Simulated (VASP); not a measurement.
# SnAu (P6_3/mmc) in VASP: single point with r2SCAN

Aim: the single point of SnAu with r2SCAN.

Program: VASP 6.6.1. These are calculated values, not measurements. Logs are shortened: lines on timing, memory, paths and dates and some standing lists are left out, and cuts for length are marked.

## Step 1: The cell of the first run

Symmetry: P6_3/mmc, No. 194, hexagonal system. Conventional cell: a = 4.355 Å, b = 4.355 Å, c = 5.607 Å, α = 90.00°, β = 90.00°, γ = 120.00°. Sn (site symmetry -6m2) has 6 Au at 2.88 Å and 6 Sn at 3.77 Å within 3.8 Å. Within 3.7 Å of Au (site symmetry -3m) lie 2 Au at 2.80 Å and 6 Sn at 2.88 Å.

## Step 2: Single point, r2SCAN

Contents of POSCAR:

```
SnAu
1.0
    4.3553145837      0.0000000000      0.0000000000
   -2.1776572918      3.7718130709      0.0000000000
    0.0000000000      0.0000000000      5.6070167643
Sn Au
2 2
Direct
    0.3333333333      0.6666666667      0.2500000000
    0.6666666667      0.3333333333      0.7500000000
    0.0000000000      0.0000000000      0.0000000000
    0.0000000000      0.0000000000      0.5000000000
```

Contents of INCAR.step1:

```
ALGO     = Normal         # electronic algorithm
EDIFF    = 1E-5           # SCF threshold, eV
ENCUT    = 550            # plane-wave cutoff, eV
GGA      = PE             # functional
GGA_COMPAT= False        
ISMEAR   = 0              # smearing method
LASPH    = True           # aspherical terms in the spheres
LCHARG   = False          # write CHGCAR
LREAL    = False          # projectors in reciprocal space
LWAVE    = True           # write WAVECAR
NBANDS   = 33             # bands
NELM     = 120            # most SCF steps
PREC     = Accurate       # precision mode
SIGMA    = 0.1            # smearing width, eV
```

Contents of INCAR.step2:

```
ALGO     = Normal         # electronic algorithm
EDIFF    = 1E-6           # SCF threshold, eV
ENCUT    = 550            # plane-wave cutoff, eV
GGA_COMPAT= False        
ISIF     = 2              # what is computed and relaxed
ISMEAR   = 0              # smearing method
ISTART   = 1            
LASPH    = True           # aspherical terms in the spheres
LCHARG   = False          # write CHGCAR
LMIXTAU  = True         
LREAL    = False          # projectors in reciprocal space
LWAVE    = False          # write WAVECAR
METAGGA  = R2SCAN         # meta-GGA
NBANDS   = 33             # bands
NELM     = 120            # most SCF steps
PREC     = Accurate       # precision mode
SIGMA    = 0.1            # smearing width, eV
```

Contents of KPOINTS:

```
k-points
0
Gamma
  12 12 8
```

Potentials or basis: VASP PAW PBE potentials, release 64 (Sn_d, Au).

On the command line:

```
$ cat potpaw_PBE.64/Sn_d/POTCAR potpaw_PBE.64/Au/POTCAR > POTCAR
$ cp INCAR.step1 INCAR
$ mpirun -np 1 vasp_std > vasp.out
$ cp INCAR.step2 INCAR
$ mpirun -np 1 vasp_std > vasp.out
```

OUTCAR:

```text
EDIFF = 1E-6
   ENCUT = 550
   ISIF = 2
   ISMEAR = 0
   ISTART = 1
   LASPH = True
   LREAL = False
   METAGGA = R2SCAN
   NELM = 120
   PREC = Accurate

 ion  position               nearest neighbor table
   1  0.333  0.667  0.250-   3 2.88   4 2.88   3 2.88   4 2.88   3 2.88   4 2.88
   2  0.667  0.333  0.750-   3 2.88   4 2.88   3 2.88   4 2.88   3 2.88   4 2.88
   3  0.000  0.000  0.000-   4 2.80   4 2.80   1 2.88   2 2.88   1 2.88   2 2.88   2 2.88   1 2.88

   4  0.000  0.000  0.500-   3 2.80   3 2.80   1 2.88   2 2.88   1 2.88   2 2.88   2 2.88   1 2.88

  LATTYP: Found a hexagonal cell.
 ALAT       =     4.3553145837
 C/A-ratio  =     1.2873965029

  Lattice vectors:

 A1 = (   4.3553145837,   0.0000000000,   0.0000000000)
 A2 = (  -2.1776572918,   3.7718130709,   0.0000000000)
 A3 = (   0.0000000000,   0.0000000000,   5.6070167643)

Analysis of symmetry for initial positions (statically):
=====================================================================
 Subroutine PRICEL returns:
 Original cell was already a primitive cell.

 Routine SETGRP: Setting up the symmetry group for a
 hexagonal supercell.

 Subroutine GETGRP returns: Found 24 space group operations
 (whereof 12 operations were pure point group operations)
 out of a pool of 24 trial point group operations.

The static configuration has the point symmetry D_3d.
 The point group associated with its full space group is D_6h.

Analysis of symmetry for dynamics (positions and initial velocities):
=====================================================================
 Subroutine PRICEL returns:
 Original cell was already a primitive cell.

 Routine SETGRP: Setting up the symmetry group for a
 hexagonal supercell.

 Subroutine GETGRP returns: Found 24 space group operations
 (whereof 12 operations were pure point group operations)
 out of a pool of 24 trial point group operations.

The dynamic configuration has the point symmetry D_3d.
 The point group associated with its full space group is D_6h.

 Subroutine INISYM returns: Found 24 space group operations
 (whereof 12 operations are pure point group operations),
 and found     1 'primitive' translations

----------------------------------------------------------------------------------------

                                     Primitive cell

  volume of cell :      92.1089

  direct lattice vectors                    reciprocal lattice vectors
     4.355314584  0.000000000  0.000000000     0.229604540  0.132562243  0.000000000
    -2.177657292  3.771813071  0.000000000     0.000000000  0.265124486  0.000000000
     0.000000000  0.000000000  5.607016764     0.000000000  0.000000000  0.178347960

  length of vectors
     4.355314584  4.355314584  5.607016764     0.265124486  0.265124486  0.178347960

  position of ions in fractional coordinates (direct lattice)
     0.333333333  0.666666667  0.250000000
     0.666666667  0.333333333  0.750000000
     0.000000000  0.000000000  0.000000000
     0.000000000  0.000000000  0.500000000

  ion indices of the primitive-cell ions
   primitive index   ion index
                 1           1
                 2           2
                 3           3
                 4           4

----------------------------------------------------------------------------------------

 KPOINTS: k-points

Automatic generation of k-mesh.
 Grid dimensions read from file:
 generate k-points for:   12   12    8

 Generating k-lattice:

  Cartesian coordinates                     Fractional coordinates (reciprocal lattice)
     0.019133712  0.011046854  0.000000000     0.083333333  0.000000000  0.000000000
     0.000000000  0.022093707  0.000000000     0.000000000  0.083333333  0.000000000
     0.000000000  0.000000000  0.022293495     0.000000000  0.000000000  0.125000000

  Length of vectors
     0.022093707  0.022093707  0.022293495

  Shift w.r.t. Gamma in fractional coordinates (k-lattice)
     0.000000000  0.000000000  0.000000000

 Subroutine IBZKPT returns following result:
 ===========================================

 Found     95 irreducible k-points:

 Following reciprocal coordinates:
            Coordinates               Weight
  0.000000  0.000000  0.000000      1.000000
  0.083333 -0.000000  0.000000      6.000000
  0.166667 -0.000000  0.000000      6.000000
  0.250000 -0.000000  0.000000      6.000000
  0.333333 -0.000000  0.000000      6.000000
  0.416667 -0.000000  0.000000      6.000000
[... 16 lines left out ...]
  0.250000 -0.000000  0.125000     12.000000
  0.333333 -0.000000  0.125000     12.000000
 [... further k-points ...]
   k-points           NKPTS =     95   k-points in BZ     NKDIM =     95   number of bands    NBANDS=     33
   number of dos      NEDOS =    301   number of ions     NIONS =      4
   total plane-waves  NPLWV =  62208
   dimension x,y,z NGX =    36 NGY =   36 NGZ =   48
   dimension x,y,z NGXF=    72 NGYF=   72 NGZF=   96
   ions per type =               2   2
   NGX,Y,Z   is equivalent  to a cutoff of  13.74, 13.74, 14.23 a.u.
   NGXF,Y,Z  is equivalent  to a cutoff of  27.48, 27.48, 28.46 a.u.
 SYSTEM =  unknown system
   PREC   = accura    normal or accurate (medium, high low for compatibility)
   ISTART =      1    job   : 0-new  1-cont  2-samecut
   ICHARG =      0    charge: 1-file 2-atom 10-const
   ISPIN  =      1    spin polarized calculation?
   LNONCOLLINEAR =      F non collinear calculations
   LSORBIT =      F    spin-orbit coupling
   LASPH  =      T    aspherical Exc in radial PAW
   ENCUT  =  550.0 eV  40.42 Ry    6.36 a.u.   8.33  8.33 10.72*2*pi/ulx,y,z
   NELM   =    120;   NELMIN=  2; NELMDL=  0     # of ELM steps
   EDIFF  = 0.1E-05   stopping-criterion for ELM
   LREAL  =      F    real-space projection
   EDIFFG = 0.1E-04   stopping-criterion for IOM
   NSW    =      0    number of steps for IOM
   IBRION =     -1    ionic relax: 0-MD 1-quasi-New 2-CG
   NFREE  =      0    steps in history (QN), initial steepest desc. (CG)
   ISIF   =      2    stress and relaxation
   ISYM   =      2    0-nonsym 1-usesym 2-fastsym
   POTIM  = 0.5000    time-step for ionic-motion
   TEBEG  =    0.0;   TEEND  =   0.0 temperature during run
   PSTRESS=    0.0 pullay stress
   NELECT =      50.0000    total number of electrons
   NUPDOWN=      -1.0000    fix difference up-down
   EMIN   =  10.00;   EMAX   =-10.00  energy-range for DOS
   EFERMI =   0.00;   METHOD = LEGACY
   ISMEAR =     0;   SIGMA  =   0.10  broadening in eV -4-tet -1-fermi 0-gaus
   EFERMI_NEDOS =   21; number of points for ismear=-14 and -15
   IALGO  =     38    algorithm
   IMIX   =      4    mixing-type and parameters
     AMIX     =   0.40;   BMIX     =  1.00
     AMIX_MAG =   1.60;   BMIX_MAG =  1.00
  volume/ion in A,a.u.               =      23.03       155.40
  Fermi-wavevector in a.u.,A,eV,Ry     =   1.335460  2.523654 24.265368  1.783454
  Thomas-Fermi vector in A             =   2.464163
   LORBIT       =      0    0 simple, 1 ext, 2 COOP (PROOUT), +10 PAW based schemes
   METAGGA = R2SCAN    functional components
   LHFCALC =     F    Hartree Fock is set to
   AEXX    =    0.0000 exact exchange contribution
   IVDW    =     0    specifies the selected vdW correction
   LEPSILON=     F    determine dielectric tensor
   LRPA    =     F    only Hartree local field effects (RPA)
 non-spin polarized calculation
 Gauss-broadening in eV      SIGMA  =   0.10
  energy-cutoff  :      550.00
  volume of cell :       92.11
 maximum number of plane-waves:      2727
 NGX is ok and might be reduce to    36
   NGX = 17   NGY = 17   NGZ = 21

 number of electron      49.9999986 magnetization

 Free energy of the ion-electron system (eV)
  ---------------------------------------------------
  ext. energy  EPLUGINS =         0.00000000
  ---------------------------------------------------
  free energy    TOTEN  =      -151.22243171 eV

  energy without entropy =     -151.21591922  energy(sigma->0) =     -151.21917547

 E-fermi :   8.1753     XC(G=0): -11.8261

 val. band max:        8.1709316590   @ k =   0.0833  -0.0000   0.0000
 cond. band min:       8.1785642915   @ k =   0.1667  -0.0000   0.0000
 fundamental gap:      0.0076326324
 Fermi energy:         8.1752870485

 k-point     1 :       0.0000    0.0000    0.0000
  band No.  band energies     occupation
      1     -14.1712      2.00000
      2     -14.1712      2.00000
      3     -14.1497      2.00000
      4     -14.1497      2.00000
      5     -14.1436      2.00000
      6     -14.1436      2.00000
[... 25 lines left out ...]
     32      14.3977      0.00000
     33      15.7545      0.00000

 k-point     2 :       0.0833   -0.0000    0.0000
  band No.  band energies     occupation
      1     -14.1712      2.00000
      2     -14.1699      2.00000
      3     -14.1498      2.00000
      4     -14.1486      2.00000
      5     -14.1451      2.00000
      6     -14.1428      2.00000
[... 25 lines left out ...]
     32      14.6147      0.00000
     33      14.6772      0.00000

 k-point     3 :       0.1667   -0.0000    0.0000
  band No.  band energies     occupation
      1     -14.1709      2.00000
      2     -14.1665      2.00000
      3     -14.1517      2.00000
      4     -14.1468      2.00000
      5     -14.1458      2.00000
      6     -14.1407      2.00000
[... 25 lines left out ...]
     32      14.9689      0.00000
     33      15.1796      0.00000

 k-point     4 :       0.2500   -0.0000    0.0000
  band No.  band energies     occupation
      1     -14.1706      2.00000
      2     -14.1637      2.00000
      3     -14.1567      2.00000
      4     -14.1451      2.00000
      5     -14.1419      2.00000
      6     -14.1377      2.00000
[... 25 lines left out ...]
     32      14.4058      0.00000
     33      15.3677      0.00000

 k-point     5 :       0.3333   -0.0000    0.0000
  band No.  band energies     occupation
      1     -14.1703      2.00000
      2     -14.1642      2.00000
      3     -14.1619      2.00000
      4     -14.1420      2.00000
      5     -14.1380      2.00000
      6     -14.1347      2.00000
[... 604 lines left out ...]
 k-point    22 :       0.1667   -0.0000    0.1250
  band No.  band energies     occupation
      1     -14.1699      2.00000
      2     -14.1667      2.00000
      3     -14.1516      2.00000
      4     -14.1467      2.00000
      5     -14.1460      2.00000
      6     -14.1396      2.00000
[... 25 lines left out ...]
     32      14.8194      0.00000
     33      15.3327      0.00000

 k-point    23 :       0.2500   -0.0000    0.1250
  band No.  band energies     occupation
      1     -14.1694      2.00000
      2     -14.1651      2.00000
      3     -14.1540      2.00000
      4     -14.1464      2.00000
      5     -14.1429      2.00000
      6     -14.1368      2.00000
[... 25 lines left out ...]
     32      14.7814      0.00000
     33      15.6653      0.00000

 k-point    24 :       0.3333   -0.0000    0.1250
  band No.  band energies     occupation
      1     -14.1689      2.00000
      2     -14.1663      2.00000
      3     -14.1580      2.00000
      4     -14.1438      2.00000
      5     -14.1391      2.00000
      6     -14.1339      2.00000
[... 25 lines left out ...]
     32      14.7209      0.00000
     33      16.3643      0.00000

 [... further k-points ...]
[... 5 lines left out ...]
  --------------------------------------------------------------------------------------
  -------------------------------------------------------------------------------------
  Total        0.0396237      0.0396237      0.0839490      0.0000000      0.0000000      0.0000000
  in kB        0.6892297      0.6892297      1.4602413      0.0000000      0.0000000      0.0000000
  external PRESSURE =       0.9462336 kB  Pullay stress =       0.0000000 kB

 VOLUME and BASIS-vectors are now :
 -----------------------------------------------------------------------------
  energy-cutoff  :      550.00
  volume of cell :       92.11
      direct lattice vectors                 reciprocal lattice vectors
     4.355314584  0.000000000  0.000000000     0.229604540  0.132562243  0.000000000
    -2.177657292  3.771813071  0.000000000     0.000000000  0.265124486  0.000000000
     0.000000000  0.000000000  5.607016764     0.000000000  0.000000000  0.178347960

 POSITION                                       TOTAL-FORCE (eV/Angst)
 -----------------------------------------------------------------------------------
     -0.00000      2.51454      1.40175        -0.000000      0.000000     -0.000000
      2.17766      1.25727      4.20526         0.000000     -0.000000      0.000000
      0.00000      0.00000      0.00000         0.000000      0.000000      0.000000
      0.00000      0.00000      2.80351         0.000000      0.000000      0.000000
 -----------------------------------------------------------------------------------
    total drift:                               -0.000000      0.000000      0.000000

  FREE ENERGIE OF THE ION-ELECTRON SYSTEM (eV)
  ---------------------------------------------------
  free  energy   TOTEN  =      -151.2224317105 eV

  energy  without entropy=     -151.2159192206  energy(sigma->0) =     -151.21917547
```

Run time: 6.9 min. Hardware: 1 thread of Intel Xeon 6975P-C (Granite Rapids), shared host; peak memory 0.43 GiB.

What came out:

```
Free energy            : -151.2224 eV
Pressure               : 0.1 GPa
Band gap on the k mesh : zero (bands 25 and 26 overlap by 4.95 eV)
```

Caveat: the PAW data sets were made with another functional, which shifts forces and pressure a little; spin-orbit coupling is left out, which moves the levels of the heavy elements.
